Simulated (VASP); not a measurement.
# HCl (Imm2): band edges, masses and strain, part 2 of 10

Aim: the gap of HCl, the masses at its band edges and their response to strain. The start is a computed cell from the Materials Project.

VASP 6.6.1, plane waves and PAW; the level of theory is named at each step.

So far: Starting point; Relaxation of the atoms.

## Step 3: Bands on a dense mesh

Level of this step: PBEsol; plane waves and PAW (H, Cl) (VASP).

A dense even mesh and a path are solved together, since either alone can miss a band edge.

INCAR reads:

```
SYSTEM = HCl
PREC = Accurate
ENCUT = 400
EDIFF = 1E-06
NELM = 100
ISMEAR = 0
SIGMA = 0.02
LREAL = .FALSE.
ALGO = Normal
GGA = PS
NBANDS = 16
LORBIT = 11
LWAVE = .FALSE.
LCHARG = .FALSE.
KPAR = 4
ISIF = 2
```

POSCAR reads:

```
HCl
1.0
   -2.1253690000      2.8741810000      2.1719040000
    2.1253690000     -2.8741810000      2.1719040000
    2.1253690000      2.8741810000     -2.1719040000
H Cl
1 1
Direct
    0.6854374480      0.6854374480      0.0000000000
    0.9825625520      0.9825625520      0.0000000000
```

KPOINTS reads:

```
Automatic mesh
0
Gamma
14 14 14
0 0 0
```

KPOINTS_OPT reads:

```
Line mode
24
Line-mode
Reciprocal
  0.00000000   0.00000000   0.00000000 GAMMA
  0.38670376  -0.38670376  -0.38670376 X

  0.38670376  -0.38670376  -0.38670376 X
  0.27945932  -0.49394820  -0.27945932 L

  0.27945932  -0.49394820  -0.27945932 L
  0.00000000  -0.50000000   0.00000000 T

  0.00000000  -0.50000000   0.00000000 T
 -0.25000000  -0.25000000  -0.25000000 W

 -0.25000000  -0.25000000  -0.25000000 W
  0.00000000   0.00000000  -0.50000000 R

  0.00000000   0.00000000  -0.50000000 R
 -0.38670376   0.38670376  -0.61329624 X1

 -0.38670376   0.38670376  -0.61329624 X1
 -0.50000000   0.50000000  -0.50000000 Z

 -0.50000000   0.50000000  -0.50000000 Z
  0.00000000   0.00000000   0.00000000 GAMMA

  0.00000000   0.00000000   0.00000000 GAMMA
 -0.39275556  -0.39275556   0.39275556 Y

 -0.39275556  -0.39275556   0.39275556 Y
 -0.50000000   0.00000000   0.00000000 S

 -0.50000000   0.00000000   0.00000000 S
 -0.25000000  -0.25000000  -0.25000000 W

 -0.27945932  -0.50605180   0.27945932 L1
 -0.39275556  -0.39275556   0.39275556 Y

 -0.60724444   0.39275556  -0.39275556 Y1
 -0.50000000   0.50000000  -0.50000000 Z
```

The projector-augmented-wave data sets are H and Cl (PBE family, release 64).

On the command line:

```bash
> mpirun -np 4 vasp_std
```

The log of the run:

```text
[banner, memory and clock lines left out]
running    4 mpi-ranks, on    1 nodes
 distrk:  each k-point on    1 cores,    4 groups
 distr:  one band on    1 cores,    1 groups

 POSCAR found type information on POSCAR H Cl
 POSCAR found :  2 types and       2 ions
 [... a notice as in an earlier step ...]

 LDA part: xc-table for (Slater+PW92), standard interpolation
 POSCAR, INCAR and KPOINTS ok, starting setup
 FFT: planning ... GRIDC
 FFT: planning ... GRID_SOFT
 FFT: planning ... GRID
 WAVECAR not read
 entering main loop
       N       E                     dE             d eps       ncg     rms          rms(c)
DAV:   1     0.213867229246E+02    0.21387E+02   -0.24949E+03 13712   0.306E+02
DAV:   2    -0.497389762441E+01   -0.26361E+02   -0.25095E+02 18672   0.780E+01
DAV:   3    -0.632042734625E+01   -0.13465E+01   -0.13445E+01 16984   0.165E+01
DAV:   4    -0.632662959784E+01   -0.62023E-02   -0.62021E-02 17984   0.138E+00
DAV:   5    -0.632668189545E+01   -0.52298E-04   -0.52297E-04 17048   0.127E-01    0.737E+00
DAV:   6    -0.618687558457E+01    0.13981E+00   -0.15704E-01 17592   0.140E+00    0.424E+00
DAV:   7    -0.615926997099E+01    0.27606E-01   -0.10468E-01 18376   0.120E+00    0.950E-01
DAV:   8    -0.616028974384E+01   -0.10198E-02   -0.97514E-03 16512   0.416E-01    0.185E-01
DAV:   9    -0.616063816380E+01   -0.34842E-03   -0.70941E-04 19040   0.120E-01    0.563E-02
DAV:  10    -0.616077429951E+01   -0.13614E-03   -0.15457E-04 16560   0.484E-02    0.118E-02
DAV:  11    -0.616078802760E+01   -0.13728E-04   -0.13354E-05 19072   0.169E-02    0.199E-02
DAV:  12    -0.616078862504E+01   -0.59744E-06   -0.31751E-07 16312   0.279E-03
   1 F= -.61607886E+01 E0= -.61607886E+01  d E =-.813676E-20
 Start KPOINTS_OPT (optional k-point list driver)
k-point batch [1-312\312]
       N       E                     dE             ncg
DAV:   1    -0.114893125540E+05   -0.80871E+05    10000
DAV:   2    -0.191480754368E+05   -0.76588E+04    13712
DAV:   3    -0.195384099983E+05   -0.39033E+03    12232
DAV:   4    -0.195401054713E+05   -0.16955E+01    13352
DAV:   5    -0.195401193132E+05   -0.13842E-01    12256
DAV:   6    -0.195401194875E+05   -0.17436E-03    13392
DAV:   7    -0.195401194900E+05   -0.24845E-05    10456
DAV:   8    -0.195401194902E+05   -0.20849E-06    10488
```

Wall time 59 s (4 MPI ranks of AMD EPYC 7R43, shared host); peak memory 1.6 GiB; 3.9 min of CPU time.

From OUTCAR (step 3):

```text
The static configuration has the point symmetry C_2v.

 Found    428 irreducible k-points:

   k-points           NKPTS =    428   k-points in BZ     NKDIM =    428   number of bands    NBANDS=     16

   NELECT =       8.0000    total number of electrons

 E-fermi :  -3.7459

 k-point     1 :       0.0000    0.0000    0.0000
  band No.  band energies     occupation
      1     -17.5387      2.00000
      2      -7.5776      2.00000
      3      -3.8719      2.00000
      4      -3.8624      2.00000
      5       1.2225      0.00000
      6       4.9095      0.00000
      7       7.9853      0.00000
      8       8.8808      0.00000
      9       9.7121      0.00000
    ...

 k-point     2 :       0.0714    0.0000    0.0000
  band No.  band energies     occupation
      1     -17.5313      2.00000
      2      -7.6156      2.00000
      3      -3.8987      2.00000
      4      -3.8697      2.00000
      5       1.3498      0.00000
      6       4.9288      0.00000
      7       7.8837      0.00000
      8       8.9082      0.00000
      9       9.6157      0.00000
    ...

  Total       -0.0856416     -0.1760765      0.0023753      0.0000000      0.0000000      0.0000000
  in kB       -2.5855091     -5.3157294      0.0717105      0.0000000      0.0000000      0.0000000
  external PRESSURE =      -2.6098427 kB  Pullay stress =       0.0000000 kB

 POSITION                                       TOTAL-FORCE (eV/Angst)
 -----------------------------------------------------------------------------------
      0.00000      0.00000      2.97741         0.000000      0.000000      0.000111
      0.00000      0.00000      4.26806        -0.000000     -0.000000     -0.000111
 -----------------------------------------------------------------------------------
    total drift:                               -0.000003     -0.000003      0.000555

  FREE ENERGIE OF THE ION-ELECTRON SYSTEM (eV)
  ---------------------------------------------------
  free  energy   TOTEN  =        -6.1607886250 eV

  energy  without entropy=       -6.1607886250  energy(sigma->0) =       -6.16078863

[... 6 parts as in an earlier step ...]

[... 7 further parts left out ...]
```

This step gave:

```
SCF cycles                        : 12
bands                             : 16
irreducible k-points              : 428
Fermi energy                      : -3.746 eV
pressure                          : -0.2610 GPa
least gap on mesh and path        : 5.084 eV
least direct gap on mesh and path : 5.085 eV
```

The electronic bands at the labelled points (eV, zero at the valence-band top; v1 is the highest filled band, c1 the lowest empty one):

| point | v3 | v2 | v1 | c1 | c2 | c3 | c4 |
| --- | --- | --- | --- | --- | --- | --- | --- |
| Γ | -3.72 | -0.01 | 0.00 | 5.09 | 8.77 | 11.85 | 12.74 |
| 0.48 of the way | -3.77 | -0.60 | -0.26 | 5.84 | 9.16 | 11.20 | 12.40 |
| X | -3.93 | -0.84 | -0.58 | 5.72 | 9.76 | 11.47 | 13.20 |
| 0.48 of the way | -3.99 | -0.81 | -0.57 | 5.93 | 9.77 | 11.31 | 12.57 |
| L | -4.14 | -0.74 | -0.52 | 6.57 | 9.79 | 10.91 | 11.77 |
| 0.52 of the way | -4.31 | -0.59 | -0.48 | 8.03 | 8.88 | 10.03 | 11.94 |
| T | -4.37 | -0.60 | -0.37 | 8.34 | 9.04 | 9.70 | 11.48 |
| 0.52 of the way | -4.36 | -0.62 | -0.40 | 8.76 | 8.98 | 10.00 | 11.21 |
| W | -4.36 | -0.64 | -0.42 | 8.94 | 9.26 | 10.38 | 10.82 |
| 0.48 of the way | -4.12 | -0.90 | -0.21 | 7.10 | 9.75 | 10.78 | 10.91 |
| R | -3.81 | -1.07 | -0.09 | 5.82 | 10.46 | 10.62 | 11.46 |
| 0.48 of the way | -3.85 | -0.96 | -0.34 | 5.87 | 10.09 | 10.82 | 12.00 |
| X1 | -3.93 | -0.84 | -0.58 | 5.72 | 9.76 | 11.47 | 13.20 |
| 0.52 of the way | -3.96 | -0.94 | -0.45 | 5.60 | 9.47 | 11.74 | 13.97 |
| Z | -3.98 | -0.97 | -0.40 | 5.56 | 9.33 | 11.85 | 14.56 |
| 0.48 of the way | -3.86 | -0.61 | -0.22 | 5.73 | 8.93 | 12.12 | 12.70 |
| Γ | -3.72 | -0.01 | 0.00 | 5.09 | 8.77 | 11.85 | 12.74 |
| 0.48 of the way | -4.29 | -0.27 | -0.08 | 7.30 | 9.39 | 10.62 | 12.05 |
| Y | -4.18 | -0.85 | -0.33 | 6.41 | 9.64 | 11.30 | 12.51 |
| 0.52 of the way | -4.37 | -0.59 | -0.21 | 7.78 | 9.22 | 10.90 | 11.87 |
| S | -4.43 | -0.42 | -0.14 | 8.44 | 8.84 | 10.57 | 11.53 |
| 0.48 of the way | -4.40 | -0.42 | -0.39 | 8.86 | 9.18 | 9.93 | 11.14 |
| W | -4.36 | -0.64 | -0.42 | 8.94 | 9.26 | 10.38 | 10.82 |
| jump to L1 | -4.14 | -0.74 | -0.52 | 6.57 | 9.79 | 10.91 | 11.77 |
| 0.48 of the way | -4.17 | -0.82 | -0.39 | 6.46 | 9.76 | 11.17 | 11.96 |
| Y | -4.18 | -0.85 | -0.33 | 6.41 | 9.64 | 11.30 | 12.51 |

Of the projections kept (H, Cl), the largest for each band there; the rest of the weight can lie on other orbitals:

| point | v3 | v2 | v1 | c1 | c2 | c3 | c4 |
| --- | --- | --- | --- | --- | --- | --- | --- |
| Γ | Cl 0.74 | Cl 0.99 | Cl 0.99 | Cl 0.72 | H 0.62 | H 0.94 | - |
| X | Cl 0.74 | Cl 0.99 | Cl 0.99 | Cl 0.51 | Cl 0.96 | Cl 0.99 | Cl 0.64 |
| L | Cl 0.73 | Cl 0.99 | Cl 0.99 | Cl 0.55 | Cl 0.87 | Cl 0.94 | Cl 0.73 |
| T | Cl 0.73 | Cl 0.99 | Cl 0.99 | Cl 0.58 | Cl 0.63 | H 0.92 | Cl 0.58 |
| W | Cl 0.73 | Cl 0.99 | Cl 0.99 | Cl 0.66 | Cl 0.84 | Cl 0.88 | H 0.91 |
| R | Cl 0.74 | Cl 0.99 | Cl 0.99 | Cl 0.56 | Cl 0.99 | H 0.62 | H 0.84 |

The electronic bands as a text plot (rows in eV, shown from -4.4 to 11.1 only; labels by their first letter):

```
   10.8 |    ++   +      +++++++++            +++++ +++++  +++
   10.1 |      +   ++  +++  ++ ++++              ++      +++++
    9.5 |   +++ ++++ ++  +++       +++++       ++  +++    +++ +++
    8.8 |+++        +++++++             +++++++       +++++++
    8.2 |           +++                         ++    +++
    7.5 |          +       +                      +  +
    6.9 |         +         +                  +    +
    6.2 |    ++  +           +                +    +         +++
    5.6 | +++  ++             +++++++++++++  +                  +
    4.9 |+                                 ++
    4.3 |
    3.6 |
    3.0 |
    2.4 |
    1.7 |
    1.1 |
    0.4 |
   -0.2 |*****    * ************** ******************************
   -0.9 |   *****************************        *****     ******
   -1.5 |
   -2.2 |
   -2.8 |
   -3.5 |****                             ***
   -4.1 |    *****************************   ********************
         Γ      X L   T  W    R   X  Z      Γ      Y    S  W|Y|YZ
```

At this level the gap is 5.08 eV.

On this path the gap is direct, 5.09 eV, with the valence top at Γ and the conduction bottom at Γ.

## Step 4: Effective masses

Masses follow from the curvature at each edge; two step lengths test the parabola and the numerical noise.

INCAR reads:

```
SYSTEM = HCl
PREC = Accurate
ENCUT = 400
EDIFF = 1E-08
NELM = 100
ISMEAR = 0
SIGMA = 0.02
LREAL = .FALSE.
ALGO = Normal
GGA = PS
NBANDS = 10
LORBIT = 11
LWAVE = .FALSE.
LCHARG = .FALSE.
KPAR = 4
```

POSCAR is that of step 3.

KPOINTS reads:

```
Automatic mesh
0
Gamma
10 10 10
0 0 0
```

KPOINTS_OPT reads:

```
points round the band edges
26
Reciprocal
  0.0000000000   0.0000000000   0.0000000000 1
  0.0000000000   0.0000000000   0.0000000000 1
  0.0027061039  -0.0027061039  -0.0027061039 1
 -0.0027061039   0.0027061039   0.0027061039 1
 -0.0036595209   0.0036595209  -0.0036595209 1
  0.0036595209  -0.0036595209   0.0036595209 1
 -0.0027653541  -0.0027653541   0.0027653541 1
  0.0027653541   0.0027653541  -0.0027653541 1
  0.0101478895  -0.0101478895  -0.0101478895 1
 -0.0101478895   0.0101478895   0.0101478895 1
 -0.0137232034   0.0137232034  -0.0137232034 1
  0.0137232034  -0.0137232034   0.0137232034 1
 -0.0103700777  -0.0103700777   0.0103700777 1
  0.0103700777   0.0103700777  -0.0103700777 1
  0.0027061039  -0.0027061039  -0.0027061039 1
 -0.0027061039   0.0027061039   0.0027061039 1
 -0.0036595209   0.0036595209  -0.0036595209 1
  0.0036595209  -0.0036595209   0.0036595209 1
 -0.0027653541  -0.0027653541   0.0027653541 1
  0.0027653541   0.0027653541  -0.0027653541 1
  0.0101478895  -0.0101478895  -0.0101478895 1
 -0.0101478895   0.0101478895   0.0101478895 1
 -0.0137232034   0.0137232034  -0.0137232034 1
  0.0137232034  -0.0137232034   0.0137232034 1
 -0.0103700777  -0.0103700777   0.0103700777 1
  0.0103700777   0.0103700777  -0.0103700777 1
```

On the command line:

```bash
> mpirun -np 4 vasp_std
```

The log of the run:

```text
[... set-up lines as in an earlier step ...]
 entering main loop
       N       E                     dE             d eps       ncg     rms          rms(c)
DAV:   1     0.235009893373E+02    0.23501E+02   -0.27146E+03  3436   0.493E+02
DAV:   2    -0.456947326307E+01   -0.28070E+02   -0.27194E+02  4238   0.101E+02
DAV:   3    -0.631457156387E+01   -0.17451E+01   -0.17435E+01  4168   0.264E+01
DAV:   4    -0.632657827993E+01   -0.12007E-01   -0.12005E-01  4378   0.260E+00
DAV:   5    -0.632667908271E+01   -0.10080E-03   -0.10080E-03  4484   0.218E-01    0.737E+00
DAV:   6    -0.618710702948E+01    0.13957E+00   -0.22020E-01  3900   0.224E+00    0.417E+00
DAV:   7    -0.615898108196E+01    0.28126E-01   -0.12461E-01  4000   0.179E+00    0.107E+00
DAV:   8    -0.616030368231E+01   -0.13226E-02   -0.92661E-03  3820   0.600E-01    0.180E-01
DAV:   9    -0.616053976533E+01   -0.23608E-03   -0.42671E-04  4076   0.143E-01    0.799E-02
DAV:  10    -0.616077481002E+01   -0.23504E-03   -0.18194E-04  3754   0.850E-02    0.234E-02
DAV:  11    -0.616078489467E+01   -0.10085E-04   -0.89099E-06  4454   0.185E-02    0.262E-02
DAV:  12    -0.616078784841E+01   -0.29537E-05   -0.24398E-06  3788   0.102E-02    0.438E-03
DAV:  13    -0.616078816075E+01   -0.31234E-06   -0.53069E-07  4084   0.421E-03    0.138E-03
DAV:  14    -0.616078824450E+01   -0.83746E-07   -0.49595E-08  3794   0.153E-03    0.152E-03
DAV:  15    -0.616078822377E+01    0.20725E-07   -0.85262E-09  4096   0.535E-04    0.298E-04
DAV:  16    -0.616078822114E+01    0.26324E-08   -0.14920E-09  3666   0.253E-04
   1 F= -.61607882E+01 E0= -.61607882E+01  d E =-.393927E-27
 Start KPOINTS_OPT (optional k-point list driver)
k-point batch [1-26\26]
       N       E                     dE             ncg
DAV:   1     0.184251965649E+04   -0.10727E+04      520
DAV:   2     0.976976250152E+03   -0.86554E+03      680
DAV:   3     0.927633654515E+03   -0.49343E+02      628
DAV:   4     0.927334727804E+03   -0.29893E+00      780
DAV:   5     0.927333910814E+03   -0.81699E-03      612
DAV:   6     0.927333901931E+03   -0.88827E-05      676
DAV:   7     0.927333901921E+03   -0.10881E-07      692
DAV:   8     0.927333901921E+03    0.84924E-10      688
```

Run time: 16 s. Hardware: 4 MPI ranks; peak memory 0.74 GiB; 61 s of CPU time.

OUTCAR, selected parts (step 4):

```text
The static configuration has the point symmetry C_2v.

 Found    171 irreducible k-points:

   NELECT =       8.0000    total number of electrons

 E-fermi :  -3.7179

 k-point     1 :       0.0000    0.0000    0.0000
  band No.  band energies     occupation
      1     -17.5380      2.00000
      2      -7.5773      2.00000
      3      -3.8713      2.00000
      4      -3.8617      2.00000
      5       1.2240      0.00000
      6       4.9093      0.00000
      7       7.9850      0.00000
      8       8.8810      0.00000
      9       9.7122      0.00000
    ...

 k-point     2 :       0.1000    0.0000   -0.0000
  band No.  band energies     occupation
      1     -17.5238      2.00000
      2      -7.6502      2.00000
      3      -3.9222      2.00000
      4      -3.8758      2.00000
      5       1.4706      0.00000
      6       4.9439      0.00000
      7       7.8041      0.00000
      8       8.9064      0.00000
      9       9.5725      0.00000
    ...

  Total       -0.0908707     -0.1818481     -0.0033768      0.0000000      0.0000000      0.0000000
  in kB       -2.7433773     -5.4899751     -0.1019466      0.0000000      0.0000000      0.0000000
  external PRESSURE =      -2.7784330 kB  Pullay stress =       0.0000000 kB

 POSITION                                       TOTAL-FORCE (eV/Angst)
 -----------------------------------------------------------------------------------
      0.00000      0.00000      2.97741         0.000000      0.000000     -0.000226
      0.00000      0.00000      4.26806        -0.000000     -0.000000      0.000226
 -----------------------------------------------------------------------------------
    total drift:                               -0.000002     -0.000002      0.000050

  FREE ENERGIE OF THE ION-ELECTRON SYSTEM (eV)
  ---------------------------------------------------
  free  energy   TOTEN  =        -6.1607882211 eV

  energy  without entropy=       -6.1607882211  energy(sigma->0) =       -6.16078822

[... 10 parts as in an earlier step ...]

[... 4 further parts left out ...]
```

Numbers from this step:

- SCF cycles: 16
- bands: 10
- irreducible k-points: 171
- Fermi energy: -3.718 eV
- pressure: -0.2778 GPa

Central differences; holes have negative curvature. Effective masses along the Cartesian axes:

| edge | band from the gap | direction | step (Å⁻¹) | mass (electron masses) |
| --- | --- | --- | --- | --- |
| VBM | -1 | x | 0.008 | -1.098 |
| VBM | -2 | x | 0.008 | -4.433 |
| VBM | -1 | y | 0.008 | -4.45 |
| VBM | -2 | y | 0.008 | -1.269 |
| VBM | -1 | z | 0.008 | -18.42 |
| VBM | -2 | z | 0.008 | -4.279 |
| VBM | -1 | x | 0.03 | -1.1 |
| VBM | -2 | x | 0.03 | -4.433 |
| VBM | -1 | y | 0.03 | -4.453 |
| VBM | -2 | y | 0.03 | -1.272 |
| VBM | -1 | z | 0.03 | -18.42 |
| VBM | -2 | z | 0.03 | -4.279 |
| CBM | 1 | x | 0.008 | 0.8763 |
| CBM | 1 | y | 0.008 | 0.8202 |
| CBM | 1 | z | 0.008 | 0.4037 |
| CBM | 1 | x | 0.03 | 0.8794 |
| CBM | 1 | y | 0.03 | 0.8232 |
| CBM | 1 | z | 0.03 | 0.4034 |

The run ends at a pressure of -0.28 GPa, with forces up to 2.3e-4 eV/Å.

(Part 2 of 10 ends here.)

[Lines on the potential files, build, host, timing and source positions are cut from VASP's logs without a mark.]

[Logs are printed without paths, hosts, clocks, repeated set-up lines and the standing remarks that a program may print on its own settings, such as how far it seeks lower states.]

[Hosts, paths, dates, database ids (printed as entryN), source tags and the programs' standing remarks are cut or masked in the printed files.]

[In band tables of VASP the shares of atoms and orbitals are scaled to a sum of 1 inside the atoms' spheres.]

[Gaps and slopes under strain along one axis are those of the sampled path and mesh points; where strain splits equal valleys, another of them can be the edge.]
